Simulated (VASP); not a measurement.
# MnS (I-42m) in VASP: single point with PBEsol

Aim: the single point of MnS with PBEsol.

Everything below comes from runs of VASP 6.6.1. Logs are shortened: lines on timing, memory, paths and dates and some standing lists are left out, and cuts for length are marked.

### Step 1. The cell of the first run

Symmetry: I-42m, No. 121, tetragonal system. Conventional cell: a = 4.836 Å, b = 4.836 Å, c = 10.053 Å, α = 90.00°, β = 90.00°, γ = 90.00°. Within 2.8 Å of Mn (site symmetry 2mm) lie 4 S at 2.12 to 2.13 Å. Within 2.8 Å of Mn (site symmetry 222) lie 4 S at 2.13 Å. S (site symmetry m) has 4 Mn at 2.12 to 2.13 Å within 2.8 Å.

### Step 2. Single point, PBEsol

Input file INCAR:

```
SYSTEM = MnS
PREC = Accurate
ENCUT = 520
EDIFF = 1E-6
ISMEAR = 1
SIGMA = 0.2
LREAL = .False.
LASPH = .True.
NELM = 100
ALGO = Normal
ISIF = 2
LWAVE = .False.
LCHARG = .False.
GGA = PS
NBANDS = 48
```

Input file KPOINTS:

```
Automatic mesh
0
Gamma
  10 10 10
  0 0 0
```

Input file POSCAR:

```
MnS
1.0
   -2.4181427308      2.4181427308      5.0266613525
    2.4181427308     -2.4181427308      5.0266613525
    2.4181427308      2.4181427308     -5.0266613525
Mn S
4 4
Direct
    0.2630113082      0.2630113082      0.0000000000
    0.7369886918      0.7369886918      0.0000000000
    0.5000000000      0.0000000000      0.5000000000
    0.0000000000      0.5000000000      0.5000000000
    0.8902213238      0.8902213238      0.5289023847
    0.3613189392      0.3613189392      0.4710976153
    0.1097786762      0.6386810608      0.0000000000
    0.6386810608      0.1097786762      0.0000000000
```

Potentials or basis: VASP PAW PBE potentials, release 64 (Mn_pv, S).

Launch:

```console
$ cat potpaw_PBE.64/Mn_pv/POTCAR potpaw_PBE.64/S/POTCAR > POTCAR
$ mpirun -np 1 vasp_std > vasp.out
```

OUTCAR:

```text
SYSTEM = MnS
   PREC = Accurate
   ENCUT = 520
   EDIFF = 1E-6
   ISMEAR = 1
   LREAL = .False.
   LASPH = .True.
   NELM = 100
   ISIF = 2
   GGA = PS

 ion  position               nearest neighbor table
   1  0.263  0.263  0.000-   6 2.12   5 2.12   7 2.13   8 2.13
   2  0.737  0.737  0.000-   7 2.12   8 2.12   6 2.13   5 2.13
   3  0.500  0.000  0.500-   5 2.13   8 2.13   7 2.13   6 2.13
   4  0.000  0.500  0.500-   5 2.13   7 2.13   8 2.13   6 2.13
   5  0.890  0.890  0.529-   1 2.12   2 2.13   4 2.13   3 2.13
   6  0.361  0.361  0.471-   1 2.12   2 2.13   3 2.13   4 2.13
   7  0.110  0.639  0.000-   2 2.12   1 2.13   4 2.13   3 2.13
   8  0.639  0.110  0.000-   2 2.12   1 2.13   3 2.13   4 2.13

  LATTYP: Found a body centered tetragonal cell.
 ALAT       =     4.8362854616
 C/A-ratio  =     2.0787281447

  Lattice vectors:

 A1 = (  -2.4181427308,   2.4181427308,   5.0266613525)
 A2 = (   2.4181427308,  -2.4181427308,   5.0266613525)
 A3 = (   2.4181427308,   2.4181427308,  -5.0266613525)

Analysis of symmetry for initial positions (statically):
=====================================================================
 Subroutine PRICEL returns:
 Original cell was already a primitive cell.

 Routine SETGRP: Setting up the symmetry group for a
 body centered tetragonal supercell.

 Subroutine GETGRP returns: Found  8 space group operations
 (whereof  8 operations were pure point group operations)
 out of a pool of 16 trial point group operations.

The static configuration has the point symmetry D_2d.

Analysis of symmetry for dynamics (positions and initial velocities):
=====================================================================
 Subroutine PRICEL returns:
 Original cell was already a primitive cell.

 Routine SETGRP: Setting up the symmetry group for a
 body centered tetragonal supercell.

 Subroutine GETGRP returns: Found  8 space group operations
 (whereof  8 operations were pure point group operations)
 out of a pool of 16 trial point group operations.

The dynamic configuration has the point symmetry D_2d.

 Subroutine INISYM returns: Found  8 space group operations
 (whereof  8 operations are pure point group operations),
 and found     1 'primitive' translations

----------------------------------------------------------------------------------------

                                     Primitive cell

  volume of cell :     117.5719

  direct lattice vectors                    reciprocal lattice vectors
    -2.418142731  2.418142731  5.026661352     0.000000000  0.206770260  0.099469601
     2.418142731 -2.418142731  5.026661352     0.206770260  0.000000000  0.099469601
     2.418142731  2.418142731 -5.026661352     0.206770260  0.206770260  0.000000000

  length of vectors
     6.079650721  6.079650721  6.079650721     0.229451829  0.229451829  0.292417305

  position of ions in fractional coordinates (direct lattice)
     0.263011308  0.263011308  0.000000000
     0.736988692  0.736988692  0.000000000
     0.500000000  0.000000000  0.500000000
     0.000000000  0.500000000  0.500000000
     0.890221324  0.890221324  0.528902385
     0.361318939  0.361318939  0.471097615
     0.109778676  0.638681061  0.000000000
     0.638681061  0.109778676  0.000000000

  ion indices of the primitive-cell ions
   primitive index   ion index
                 1           1
                 2           2
                 3           3
                 4           4
                 5           5
                 6           6
                 7           7
                 8           8

----------------------------------------------------------------------------------------

 KPOINTS: Automatic mesh

Automatic generation of k-mesh.
 Grid dimensions read from file:
 generate k-points for:   10   10   10

 Generating k-lattice:

  Cartesian coordinates                     Fractional coordinates (reciprocal lattice)
     0.000000000  0.020677026  0.009946960     0.100000000 -0.000000000  0.000000000
     0.020677026  0.000000000  0.009946960    -0.000000000  0.100000000  0.000000000
     0.020677026  0.020677026  0.000000000     0.000000000  0.000000000  0.100000000

  Length of vectors
     0.022945183  0.022945183  0.029241731

  Shift w.r.t. Gamma in fractional coordinates (k-lattice)
     0.000000000  0.000000000  0.000000000

 Subroutine IBZKPT returns following result:
 ===========================================

 Found    102 irreducible k-points:

 Following reciprocal coordinates:
            Coordinates               Weight
  0.000000  0.000000  0.000000      1.000000
  0.100000 -0.000000  0.000000      8.000000
  0.200000 -0.000000  0.000000      8.000000
  0.300000  0.000000 -0.000000      8.000000
  0.400000  0.000000 -0.000000      8.000000
  0.500000 -0.000000  0.000000      4.000000
[... 16 lines left out ...]
  0.300000  0.300000 -0.000000      8.000000
  0.400000  0.300000  0.000000     16.000000
 [... further k-points ...]
   k-points           NKPTS =    102   k-points in BZ     NKDIM =    102   number of bands    NBANDS=     48
   number of dos      NEDOS =    301   number of ions     NIONS =      8
   total plane-waves  NPLWV = 110592
   dimension x,y,z NGX =    48 NGY =   48 NGZ =   48
   dimension x,y,z NGXF=    96 NGYF=   96 NGZF=   96
   ions per type =               4   4
   NGX,Y,Z   is equivalent  to a cutoff of  13.13, 13.13, 13.13 a.u.
   NGXF,Y,Z  is equivalent  to a cutoff of  26.25, 26.25, 26.25 a.u.
 SYSTEM =  MnS
   PREC   = accura    normal or accurate (medium, high low for compatibility)
   ISTART =      0    job   : 0-new  1-cont  2-samecut
   ICHARG =      2    charge: 1-file 2-atom 10-const
   ISPIN  =      1    spin polarized calculation?
   LNONCOLLINEAR =      F non collinear calculations
   LSORBIT =      F    spin-orbit coupling
   LASPH  =      T    aspherical Exc in radial PAW
   ENCUT  =  520.0 eV  38.22 Ry    6.18 a.u.  11.30 11.30 11.30*2*pi/ulx,y,z
   NELM   =    100;   NELMIN=  2; NELMDL= -5     # of ELM steps
   EDIFF  = 0.1E-05   stopping-criterion for ELM
   LREAL  =      F    real-space projection
   EDIFFG = 0.1E-04   stopping-criterion for IOM
   NSW    =      0    number of steps for IOM
   IBRION =     -1    ionic relax: 0-MD 1-quasi-New 2-CG
   NFREE  =      0    steps in history (QN), initial steepest desc. (CG)
   ISIF   =      2    stress and relaxation
   ISYM   =      2    0-nonsym 1-usesym 2-fastsym
   POTIM  = 0.5000    time-step for ionic-motion
   TEBEG  =    0.0;   TEEND  =   0.0 temperature during run
   PSTRESS=    0.0 pullay stress
   NELECT =      76.0000    total number of electrons
   NUPDOWN=      -1.0000    fix difference up-down
   EMIN   =  10.00;   EMAX   =-10.00  energy-range for DOS
   EFERMI =   0.00;   METHOD = LEGACY
   ISMEAR =     1;   SIGMA  =   0.20  broadening in eV -4-tet -1-fermi 0-gaus
   EFERMI_NEDOS =   21; number of points for ismear=-14 and -15
   IALGO  =     38    algorithm
   IMIX   =      4    mixing-type and parameters
     AMIX     =   0.40;   BMIX     =  1.00
     AMIX_MAG =   1.60;   BMIX_MAG =  1.00
  volume/ion in A,a.u.               =      14.70        99.18
  Fermi-wavevector in a.u.,A,eV,Ry     =   1.415505  2.674917 27.261389  2.003656
  Thomas-Fermi vector in A             =   2.536937
   LORBIT       =      0    0 simple, 1 ext, 2 COOP (PROOUT), +10 PAW based schemes
   GGA     = PS    functional components
   LHFCALC =     F    Hartree Fock is set to
   AEXX    =    0.0000 exact exchange contribution
   IVDW    =     0    specifies the selected vdW correction
   LEPSILON=     F    determine dielectric tensor
   LRPA    =     F    only Hartree local field effects (RPA)
 non-spin polarized calculation
 Methfessel and Paxton  Order N= 1 SIGMA  =   0.20
  energy-cutoff  :      520.00
  volume of cell :      117.57
 maximum number of plane-waves:      3192
 NGX is ok and might be reduce to    48
   NGX = 23   NGY = 23   NGZ = 23

 number of electron      76.0000008 magnetization

 Free energy of the ion-electron system (eV)
  ---------------------------------------------------
  ext. energy  EPLUGINS =         0.00000000
  ---------------------------------------------------
  free energy    TOTEN  =       -59.11557760 eV

  energy without entropy =      -59.11969399  energy(sigma->0) =      -59.11694973

 E-fermi :   7.6407     XC(G=0): -11.5836

 val. band max:        7.6390135825   @ k =  -0.4000  -0.4000   0.4000
 cond. band min:       7.6411539942   @ k =   0.3000   0.2000   0.2000
 fundamental gap:      0.0021404118
 Fermi energy:         7.6406700889

 k-point     1 :       0.0000    0.0000    0.0000
  band No.  band energies     occupation
      1     -39.9999      2.00000
      2     -39.9917      2.00000
      3     -39.9638      2.00000
      4     -39.9638      2.00000
      5     -39.9468      2.00000
      6     -39.9468      2.00000
[... 40 lines left out ...]
     47      11.4272     -0.00000
     48      11.5313     -0.00000

 k-point     2 :       0.1000   -0.0000    0.0000
  band No.  band energies     occupation
      1     -39.9996      2.00000
      2     -39.9920      2.00000
      3     -39.9635      2.00000
      4     -39.9632      2.00000
      5     -39.9480      2.00000
      6     -39.9468      2.00000
[... 40 lines left out ...]
     47      11.2388     -0.00000
     48      11.3171     -0.00000

 k-point     3 :       0.2000   -0.0000    0.0000
  band No.  band energies     occupation
      1     -39.9986      2.00000
      2     -39.9928      2.00000
      3     -39.9628      2.00000
      4     -39.9615      2.00000
      5     -39.9495      2.00000
      6     -39.9472      2.00000
[... 40 lines left out ...]
     47      10.7730     -0.00000
     48      11.2065     -0.00000

 k-point     4 :       0.3000    0.0000   -0.0000
  band No.  band energies     occupation
      1     -39.9973      2.00000
      2     -39.9937      2.00000
      3     -39.9617      2.00000
      4     -39.9593      2.00000
      5     -39.9505      2.00000
      6     -39.9486      2.00000
[... 958 lines left out ...]
     47      10.5178     -0.00000
     48      11.2961     -0.00000

 k-point    23 :       0.3000    0.3000   -0.0000
  band No.  band energies     occupation
      1     -39.9966      2.00000
      2     -39.9940      2.00000
      3     -39.9634      2.00000
      4     -39.9554      2.00000
      5     -39.9550      2.00000
      6     -39.9524      2.00000
[... 40 lines left out ...]
     47      10.3822     -0.00000
     48      10.4679     -0.00000

 k-point    24 :       0.4000    0.3000    0.0000
  band No.  band energies     occupation
      1     -39.9968      2.00000
      2     -39.9940      2.00000
      3     -39.9633      2.00000
      4     -39.9564      2.00000
      5     -39.9543      2.00000
      6     -39.9534      2.00000
[... 40 lines left out ...]
     47      10.0806     -0.00000
     48      10.3016     -0.00000

 [... further k-points ...]
[... 5 lines left out ...]
  --------------------------------------------------------------------------------------
  -------------------------------------------------------------------------------------
  Total        0.1263648      0.1263648      0.1146362      0.0000000      0.0000000      0.0000000
  in kB        1.7220004      1.7220004      1.5621726      0.0000000      0.0000000      0.0000000
  external PRESSURE =       1.6687245 kB  Pullay stress =       0.0000000 kB

 VOLUME and BASIS-vectors are now :
 -----------------------------------------------------------------------------
  energy-cutoff  :      520.00
  volume of cell :      117.57
      direct lattice vectors                 reciprocal lattice vectors
    -2.418142731  2.418142731  5.026661352     0.000000000  0.206770260  0.099469601
     2.418142731 -2.418142731  5.026661352     0.206770260  0.000000000  0.099469601
     2.418142731  2.418142731 -5.026661352     0.206770260  0.206770260  0.000000000

 POSITION                                       TOTAL-FORCE (eV/Angst)
 -----------------------------------------------------------------------------------
      0.00000      0.00000      2.64414        -0.000000      0.000000      0.001596
      0.00000      0.00000      7.40919        -0.000000      0.000000     -0.001596
      0.00000      2.41814      0.00000        -0.000000      0.000000      0.000000
      2.41814      0.00000      0.00000         0.000000      0.000000      0.000000
      1.27896      1.27896      6.29107         0.000620      0.000620      0.000235
      1.13918      1.13918      1.26441        -0.000620     -0.000620      0.000235
      1.27896     -1.27896      3.76225         0.000620     -0.000620     -0.000235
     -1.27896      1.27896      3.76225        -0.000620      0.000620     -0.000235
 -----------------------------------------------------------------------------------
    total drift:                               -0.000008     -0.000008     -0.000006

  FREE ENERGIE OF THE ION-ELECTRON SYSTEM (eV)
  ---------------------------------------------------
  free  energy   TOTEN  =       -59.1155775995 eV

  energy  without entropy=      -59.1196939948  energy(sigma->0) =      -59.11694973
```

Run time: 11 min. Hardware: 1 thread of Intel Xeon Platinum 8259CL at 2.50GHz (Skylake/Cascade Lake), shared host; peak memory 0.59 GiB.

Results:

- Free energy: -59.1156 eV
- Pressure: 0.2 GPa
- Band gap on the k mesh: zero (bands 38 and 39 overlap by 0.61 eV)

Levels at points of the mesh, in eV from the Fermi level:
| k point | band 36 | band 37 | band 38 | band 39 | band 40 | band 41 |
| --- | --- | --- | --- | --- | --- | --- |
| (0.00, 0.00, 0.00) | -0.33 | -0.08 | 0.01 | 0.10 | 0.24 | 0.24 |
| (0.50, 0.00, 0.00) | -0.52 | -0.19 | 0.14 | 0.60 | 0.72 | 0.89 |
| (0.50, 0.50, 0.00) | -0.48 | -0.36 | -0.27 | -0.05 | 0.10 | 0.90 |
| (0.50, 0.50, 0.50) | -0.13 | 0.01 | 0.12 | 0.21 | 0.23 | 0.25 |

Caveat: the PAW data sets were made with another functional, which shifts forces and pressure a little; the run has no spin polarisation; semilocal functionals often make such compounds metallic where correlation or magnetic order opens a gap, which also shifts bond lengths. Spin polarisation is off, so any magnetic state and its effect on volume and gap are missing.
